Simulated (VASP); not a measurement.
# HfRu (P4/mmm) in VASP: further runs

HfRu is run at these levels: PBEsol; tasks: electric field gradients.

All numbers are computed with VASP 6.6.1; they aren't measurements. Logs are shortened: lines on timing, memory, paths and dates and some standing lists are left out, and cuts for length are marked.

### 1 The cell of the first run

The structure is tetragonal, space group P4/mmm (No. 123). Conventional cell: a = 3.225 Å, b = 3.225 Å, c = 3.289 Å, α = 90.00°, β = 90.00°, γ = 90.00°. Hf (site symmetry 4/mmm) has 8 Ru at 2.81 Å and 6 Hf at 3.23 to 3.29 Å within 3.7 Å. Within 3.7 Å of Ru (site symmetry 4/mmm) lie 8 Hf at 2.81 Å and 6 Ru at 3.23 to 3.29 Å.

### 2 Electric field gradients, PBEsol (zz strain of +2 %)

Input file INCAR:

```
SYSTEM = HfRu
PREC = Accurate
ENCUT = 400
EDIFF = 1E-8
ISMEAR = -1
SIGMA = 0.08
LREAL = .FALSE.
LASPH = .TRUE.
NELM = 120
ALGO = Normal
ISIF = 2
LWAVE = .FALSE.
LCHARG = .FALSE.
GGA = PS
LEFG = .TRUE.
NBANDS = 19
GGA_COMPAT = .FALSE.
```

Input file KPOINTS:

```
Automatic mesh
0
G
  11 11 11
  0 0 0
```

Input file POSCAR:

```
HfRu
1.0
    3.2250000000      0.0000000000      0.0000000000
    0.0000000000      3.2250000000      0.0000000000
    0.0000000000      0.0000000000      3.2895000000
Hf Ru
1 1
Direct
    0.0000000000      0.0000000000      0.0000000000
    0.5000000000      0.5000000000      0.5000000000
```

Potentials or basis: VASP PAW PBE potentials, release 64 (Hf_pv, Ru_pv).

Run with:

```bash
$ cat potpaw_PBE.64/Hf_pv/POTCAR potpaw_PBE.64/Ru_pv/POTCAR > POTCAR
$ mpirun -np 1 vasp_std > vasp.out
```

OUTCAR:

```text
SYSTEM = HfRu
   PREC = Accurate
   ENCUT = 400
   EDIFF = 1E-8
   ISMEAR = -1
   LREAL = .FALSE.
   LASPH = .TRUE.
   NELM = 120
   ISIF = 2
   GGA = PS

 ion  position               nearest neighbor table
   1  0.000  0.000  0.000-   2 2.81   2 2.81   2 2.81   2 2.81   2 2.81   2 2.81   2 2.81   2 2.81

   2  0.500  0.500  0.500-   1 2.81   1 2.81   1 2.81   1 2.81   1 2.81   1 2.81   1 2.81   1 2.81

  LATTYP: Found a simple tetragonal cell.
 ALAT       =     3.2250000000
 C/A-ratio  =     1.0200000000

  Lattice vectors:

 A1 = (   3.2250000000,   0.0000000000,   0.0000000000)
 A2 = (   0.0000000000,   3.2250000000,   0.0000000000)
 A3 = (   0.0000000000,   0.0000000000,   3.2895000000)

Analysis of symmetry for initial positions (statically):
=====================================================================
 Subroutine PRICEL returns:
 Original cell was already a primitive cell.

 Routine SETGRP: Setting up the symmetry group for a
 simple tetragonal supercell.

 Subroutine GETGRP returns: Found 16 space group operations
 (whereof 16 operations were pure point group operations)
 out of a pool of 16 trial point group operations.

The static configuration has the point symmetry D_4h.

Analysis of symmetry for dynamics (positions and initial velocities):
=====================================================================
 Subroutine PRICEL returns:
 Original cell was already a primitive cell.

 Routine SETGRP: Setting up the symmetry group for a
 simple tetragonal supercell.

 Subroutine GETGRP returns: Found 16 space group operations
 (whereof 16 operations were pure point group operations)
 out of a pool of 16 trial point group operations.

The dynamic configuration has the point symmetry D_4h.

 Subroutine INISYM returns: Found 16 space group operations
 (whereof 16 operations are pure point group operations),
 and found     1 'primitive' translations

----------------------------------------------------------------------------------------

                                     Primitive cell

  volume of cell :      34.2129

  direct lattice vectors                    reciprocal lattice vectors
[... 122 lines left out ...]
 NGX is ok and might be reduce to    24
   NGX = 11   NGY = 11   NGZ = 11

 number of electron      24.0000008 magnetization

 Free energy of the ion-electron system (eV)
  ---------------------------------------------------
  ext. energy  EPLUGINS =         0.00000000
  ---------------------------------------------------
  free energy    TOTEN  =       -22.21285037 eV

  energy without entropy =      -22.20268791  energy(sigma->0) =      -22.20776914

 E-fermi :   8.1970     XC(G=0): -12.7863

 val. band max:        8.1782273703   @ k =   0.0909   0.0909   0.4545
 cond. band min:       8.1994307419   @ k =   0.4545   0.3636   0.0000
 fundamental gap:      0.0212033716
 Fermi energy:         8.1970457847

 k-point     1 :       0.0000    0.0000    0.0000
  band No.  band energies     occupation
      1     -34.3079      2.00000
      2     -34.2735      2.00000
      3     -34.2735      2.00000
      4     -22.2271      2.00000
      5     -22.2068      2.00000
      6     -22.2068      2.00000
[... 505 lines left out ...]
      6     -22.2020      2.00000
[... 11 lines left out ...]
     18      15.6099      0.00000
     19      18.3882      0.00000

 [... further k-points ...]

------------------------ aborting loop because EDIFF is reached ----------------------------------------

  FORCE on cell =-STRESS in cart. coord.  units (eV):
  Direction    XX          YY          ZZ          XY          YZ          ZX
  --------------------------------------------------------------------------------------
  -------------------------------------------------------------------------------------
  Total       -1.3988165     -1.3988165     -2.4695183      0.0000000      0.0000000     -0.0000000
  in kB      -65.5061383    -65.5061383   -115.6467703      0.0000000      0.0000000     -0.0000000
  external PRESSURE =     -82.2196823 kB  Pullay stress =       0.0000000 kB

 VOLUME and BASIS-vectors are now :
 -----------------------------------------------------------------------------
  energy-cutoff  :      400.00
  volume of cell :       34.21
      direct lattice vectors                 reciprocal lattice vectors
     3.225000000  0.000000000  0.000000000     0.310077519  0.000000000  0.000000000
     0.000000000  3.225000000  0.000000000     0.000000000  0.310077519  0.000000000
     0.000000000  0.000000000  3.289500000     0.000000000  0.000000000  0.303997568

 POSITION                                       TOTAL-FORCE (eV/Angst)
 -----------------------------------------------------------------------------------
      0.00000      0.00000      0.00000         0.000000      0.000000      0.000000
      1.61250      1.61250      1.64475         0.000000      0.000000      0.000000
 -----------------------------------------------------------------------------------
    total drift:                                0.000000      0.000000     -0.000000

  FREE ENERGIE OF THE ION-ELECTRON SYSTEM (eV)
  ---------------------------------------------------
  free  energy   TOTEN  =       -22.2128503723 eV

  energy  without entropy=      -22.2026879096  energy(sigma->0) =      -22.20776914

 Electric field gradients (V/A^2)
---------------------------------------------------------------------
 ion       V_xx      V_yy      V_zz      V_xy      V_xz      V_yz
---------------------------------------------------------------------
   1       1.081     1.081    -2.162     0.000     0.000    -0.000
   2     -10.997   -10.997    21.993     0.000    -0.000    -0.000
---------------------------------------------------------------------

 Electric field gradients after diagonalization (V/A^2)
 (convention: |V_zz| > |V_xx| > |V_yy|)
----------------------------------------------------------------------
 ion       V_xx      V_yy      V_zz     asymmetry (V_yy - V_xx)/ V_zz
----------------------------------------------------------------------
   1       1.081     1.081    -2.162       0.000
   2     -10.997   -10.997    21.993       0.000
----------------------------------------------------------------------

           NMR quadrupolar parameters

 Cq : quadrupolar parameter    Cq=e*Q*V_zz/h
 eta: asymmetry parameters     (V_yy - V_xx)/ V_zz
 Q  : nuclear electric quadrupole moment in mb (millibarn)
----------------------------------------------------------------------
 ion       Cq(MHz)       eta       Q (mb)
----------------------------------------------------------------------
   1      -0.005       0.000       1.000
   2       0.053       0.000       1.000
----------------------------------------------------------------------
```

OSZICAR:

```text
N       E                     dE             d eps       ncg     rms          rms(c)
DAV:   1     0.138142147877E+03    0.13814E+03   -0.12374E+04  4820   0.105E+03
DAV:   2    -0.197679670898E+02   -0.15791E+03   -0.15448E+03  5376   0.322E+02
DAV:   3    -0.232162183029E+02   -0.34483E+01   -0.34269E+01  5535   0.442E+01
DAV:   4    -0.232438028628E+02   -0.27585E-01   -0.27575E-01  5765   0.406E+00
DAV:   5    -0.232442839745E+02   -0.48111E-03   -0.48108E-03  5617   0.444E-01    0.631E+01
DAV:   6    -0.225171214938E+02    0.72716E+00   -0.27947E+00  5265   0.117E+01    0.313E+01
DAV:   7    -0.229598436562E+02   -0.44272E+00   -0.74766E+00  5196   0.123E+01    0.237E+01
DAV:   8    -0.222167248319E+02    0.74312E+00   -0.43473E+00  5075   0.110E+01    0.345E+00
DAV:   9    -0.222133947889E+02    0.33300E-02   -0.70681E-02  5469   0.202E+00    0.261E+00
DAV:  10    -0.222128541798E+02    0.54061E-03   -0.23110E-03  5664   0.244E-01    0.317E-01
DAV:  11    -0.222128553311E+02   -0.11513E-05   -0.14277E-04  5622   0.709E-02    0.102E-01
DAV:  12    -0.222128503922E+02    0.49390E-05   -0.22834E-05  5700   0.228E-02    0.145E-02
DAV:  13    -0.222128504213E+02   -0.29193E-07   -0.16580E-06  5935   0.845E-03    0.448E-03
DAV:  14    -0.222128503110E+02    0.11031E-06   -0.67014E-08  5643   0.195E-03    0.394E-03
DAV:  15    -0.222128503639E+02   -0.52893E-07   -0.75311E-09  3638   0.759E-04    0.102E-03
DAV:  16    -0.222128503723E+02   -0.83860E-08   -0.15014E-09  3456   0.273E-04
   1 F= -.22212850E+02 E0= -.22207769E+02  d E =-.101625E-01
```

stdout:

```text
POSCAR found type information on POSCAR HfRu
 POSCAR found :  2 types and       2 ions
 scaLAPACK will be used
 -----------------------------------------------------------------------------
|                                                                             |
|                                                                             |
|     You enforced a specific xc type in the INCAR file but a different       |
|     I HOPE YOU KNOW WHAT YOU ARE DOING!                                     |
|                                                                             |
 -----------------------------------------------------------------------------

 LDA part: xc-table for (Slater+PW92), standard interpolation
 POSCAR, INCAR and KPOINTS ok, starting setup
 FFT: planning ... GRIDC
 FFT: planning ... GRID_SOFT
 FFT: planning ... GRID
 WAVECAR not read
 entering main loop
ion   1

ion   2
```

Wall time 36 s (1 thread of Intel Xeon 8481C, shared host); peak memory 0.18 GiB.

What came out:

```yaml
Free_energy: -22.2129 eV
Pressure: -8.2 GPa
Band_gap_on_the_k_mesh: zero (bands 12 and 13 overlap by 1.34 eV)
Largest_electric_field_gradient_by_atom: Hf -2.2; Ru +22.0 V/Å²
```

Levels at points of the mesh, in eV from the Fermi level:
```csv
k point,band 9,band 10,band 11,band 12,band 13,band 14,band 15,band 16
"(0.00, 0.00, 0.00)",-4.76,-1.58,-1.58,-1.42,2.00,2.25,5.65,5.66
```

Electric field gradients, principal values (V/Å²):
```tsv
atom	least	middle	greatest (by size)
1 Hf	1.081	1.081	-2.162
2 Ru	-10.997	-10.997	21.993
```

Caveat: the cell differs from its parent crystal (zz strain of +2 %); the stress differs along the axes, from -12 to -7 GPa; without QUAD_EFG the Cq values of the log hold for a quadrupole moment of 1 mb, not for the nuclei; the PAW data sets were made with another functional, which shifts forces and pressure a little; spin-orbit coupling is left out, which moves the levels of the heavy elements.

### 3 Electric field gradients, PBEsol (equal xx and yy strain of +2 %)

Input file INCAR:

```
ALGO     = Normal         # electronic algorithm
EDIFF    = 1E-8           # SCF threshold, eV
ENCUT    = 400            # plane-wave cutoff, eV
GGA      = PS             # functional
GGA_COMPAT= F            
ISIF     = 2              # what is computed and relaxed
ISMEAR   = -1             # smearing method
LASPH    = T              # aspherical terms in the spheres
LCHARG   = F              # write CHGCAR
LEFG     = T            
LREAL    = F              # projectors in reciprocal space
LWAVE    = F              # write WAVECAR
NBANDS   = 19             # bands
NELM     = 120            # most SCF steps
PREC     = Accurate       # precision mode
SIGMA    = 0.08           # smearing width, eV
```

Input file KPOINTS:

```
k-points
0
Gamma
  11 11 11
```

Input file POSCAR:

```
HfRu
1.0
    3.2895000000      0.0000000000      0.0000000000
    0.0000000000      3.2895000000      0.0000000000
    0.0000000000      0.0000000000      3.2250000000
Hf Ru
1 1
Direct
    0.0000000000      0.0000000000      0.0000000000
    0.5000000000      0.5000000000      0.5000000000
```

Potentials or basis: VASP PAW PBE potentials, release 64 (Hf_pv, Ru_pv).

Run with:

```bash
$ cat potpaw_PBE.64/Hf_pv/POTCAR potpaw_PBE.64/Ru_pv/POTCAR > POTCAR
$ mpirun -np 1 vasp_std > vasp.out
```

OUTCAR:

```text
EDIFF = 1E-8
   ENCUT = 400
   GGA = PS
   ISIF = 2
   ISMEAR = -1
   LASPH = T
   LREAL = F
   NELM = 120
   PREC = Accurate

 ion  position               nearest neighbor table
   1  0.000  0.000  0.000-   2 2.83   2 2.83   2 2.83   2 2.83   2 2.83   2 2.83   2 2.83   2 2.83

   2  0.500  0.500  0.500-   1 2.83   1 2.83   1 2.83   1 2.83   1 2.83   1 2.83   1 2.83   1 2.83

  LATTYP: Found a simple tetragonal cell.
 ALAT       =     3.2895000000
 C/A-ratio  =     0.9803921569

  Lattice vectors:

 A1 = (   3.2895000000,   0.0000000000,   0.0000000000)
 A2 = (   0.0000000000,   3.2895000000,   0.0000000000)
 A3 = (   0.0000000000,   0.0000000000,   3.2250000000)

Analysis of symmetry for initial positions (statically):
=====================================================================
 Subroutine PRICEL returns:
 Original cell was already a primitive cell.

 Routine SETGRP: Setting up the symmetry group for a
 simple tetragonal supercell.
[... 718 lines left out ...]
      direct lattice vectors                 reciprocal lattice vectors
     3.289500000  0.000000000  0.000000000     0.303997568  0.000000000  0.000000000
     0.000000000  3.289500000  0.000000000     0.000000000  0.303997568  0.000000000
     0.000000000  0.000000000  3.225000000     0.000000000  0.000000000  0.310077519

 POSITION                                       TOTAL-FORCE (eV/Angst)
 -----------------------------------------------------------------------------------
      0.00000      0.00000      0.00000         0.000000      0.000000      0.000000
      1.64475      1.64475      1.61250         0.000000      0.000000      0.000000
 -----------------------------------------------------------------------------------
    total drift:                                0.000000     -0.000000     -0.000000

  FREE ENERGIE OF THE ION-ELECTRON SYSTEM (eV)
  ---------------------------------------------------
  free  energy   TOTEN  =       -22.1718792965 eV

  energy  without entropy=      -22.1620732767  energy(sigma->0) =      -22.16697629

 Electric field gradients (V/A^2)
---------------------------------------------------------------------
 ion       V_xx      V_yy      V_zz      V_xy      V_xz      V_yz
---------------------------------------------------------------------
   1      -0.191    -0.191     0.381    -0.000    -0.000    -0.000
   2      10.752    10.752   -21.505     0.000    -0.000    -0.000
---------------------------------------------------------------------

 Electric field gradients after diagonalization (V/A^2)
 (convention: |V_zz| > |V_xx| > |V_yy|)
----------------------------------------------------------------------
 ion       V_xx      V_yy      V_zz     asymmetry (V_yy - V_xx)/ V_zz
----------------------------------------------------------------------
   1      -0.191    -0.191     0.381       0.000
   2      10.752    10.752   -21.505       0.000
----------------------------------------------------------------------

           NMR quadrupolar parameters

 Cq : quadrupolar parameter    Cq=e*Q*V_zz/h
 eta: asymmetry parameters     (V_yy - V_xx)/ V_zz
 Q  : nuclear electric quadrupole moment in mb (millibarn)
----------------------------------------------------------------------
 ion       Cq(MHz)       eta       Q (mb)
----------------------------------------------------------------------
   1       0.001       0.000       1.000
   2      -0.052       0.000       1.000
----------------------------------------------------------------------
```

It took 35 s on 1 thread of Intel Xeon (Emerald Rapids), shared host; peak memory 0.18 GiB.

Results:

```
Free energy                             : -22.1719 eV
Pressure                                : -11.6 GPa
Band gap on the k mesh                  : zero (bands 12 and 13 overlap by 1.20 eV)
Largest electric field gradient by atom : Hf +0.4; Ru -21.5 V/Å²
```

Levels at points of the mesh, in eV from the Fermi level:
```csv
k point,band 10,band 11,band 12,band 13,band 14,band 15
"(0.00, 0.00, 0.00)",-1.60,-1.43,-1.43,1.96,2.21,5.53
```

Electric field gradients, principal values (V/Å²):
```csv
atom,least,middle,greatest (by size)
1 Hf,-0.191,-0.191,0.381
2 Ru,10.752,10.752,-21.505
```

Caveat: the cell differs from its parent crystal (equal xx and yy strain of +2 %); the stress differs along the axes, from -13 to -8 GPa; without QUAD_EFG the Cq values of the log hold for a quadrupole moment of 1 mb, not for the nuclei; the PAW data sets were made with another functional, which shifts forces and pressure a little; spin-orbit coupling is left out, which moves the levels of the heavy elements.

The gap in the log of VASP goes by the Fermi energy; the results here count the filled bands.